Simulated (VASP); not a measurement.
# TiRh: convergence, energy along a vibration (SMASS = -2)

TiRh, Pm-3m (no. 221), atoms displaced along the mode, 2 atoms in the cell. R2SCAN, energy along a line of displacements; PAW potentials Rh_pv, Ti_sv (PBE set). VASP 6.6.1.

Wanted: harmonic frequency within 1 %.

Space group without the displacement: Pm-3m (no. 221); Mode: optical mode at Gamma along [111]; Step along the mode (Å): 0.02.

POSCAR:
```
TiRh
1.0
    3.1152020000      0.0000000000      0.0000000000
    0.0000000000      3.1152020000      0.0000000000
    0.0000000000      0.0000000000      3.1152020000
Rh Ti
1 1
Direct
   -0.0047071411     -0.0047071411     -0.0047071411
    0.5101195127      0.5101195127      0.5101195127

    0.0036659239   0.0036659239   0.0036659239
   -0.0078810815  -0.0078810815  -0.0078810815
```

## k mesh

| k mesh | Harmonic frequency (THz) | Time (s) |
|---|---|---|
| 3 × 3 × 3 | 4.354 | 73 |
| 4 × 4 × 4 | 4.855 | 124 |
| 5 × 5 × 5 | 6.102 | 196 |
| 6 × 6 × 6 | 5.464 | 304 |
| 8 × 8 × 8 | 5.542 | 659 |
| 10 × 10 × 10 | 5.374 | 1254 |
| 12 × 12 × 12 (reference) | 5.554 | 2235 |

Chosen: 12 × 12 × 12; the next looser run is off by more than half of the tolerance, so convergence isn't shown beyond this value.

The chosen settings are those of the reference run.

## The input

INCAR:
```
SYSTEM = TiRh
ALGO     = Normal         ! electronic algorithm
EDIFF    = 1E-7           ! SCF threshold, eV
ENCUT    = 360            ! plane-wave cutoff, eV
IBRION   = 0              ! ionic algorithm
ISMEAR   = 1              ! smearing method
ISYM     = 0            
IWAVPR   = 11           
KPAR     = 2            
LASPH    = .True.         ! aspherical terms in the spheres
LCHARG   = .False.        ! write CHGCAR
LMIXTAU  = .True.       
LREAL    = .False.        ! projectors in reciprocal space
LWAVE    = .False.        ! write WAVECAR
METAGGA  = R2SCAN         ! meta-GGA
NELMIN   = 4            
NSW      = 9              ! ionic steps
POTIM    = 1              ! step
PREC     = Accurate       ! precision mode
SIGMA    = 0.15           ! smearing width, eV
SMASS    = -2            
```

KPOINTS:
```
Automatic mesh
0
Gamma
  12 12 12
  0 0 0
```

Commands:
```
cat potpaw_PBE.64/Rh_pv/POTCAR potpaw_PBE.64/Ti_sv/POTCAR > POTCAR
mpirun -np 2 vasp_std > vasp.out
```

The chosen input took VASP 6.6.1 2235 s on 2 cores (AMD EPYC 7R13 (Zen 3)), a shared host.
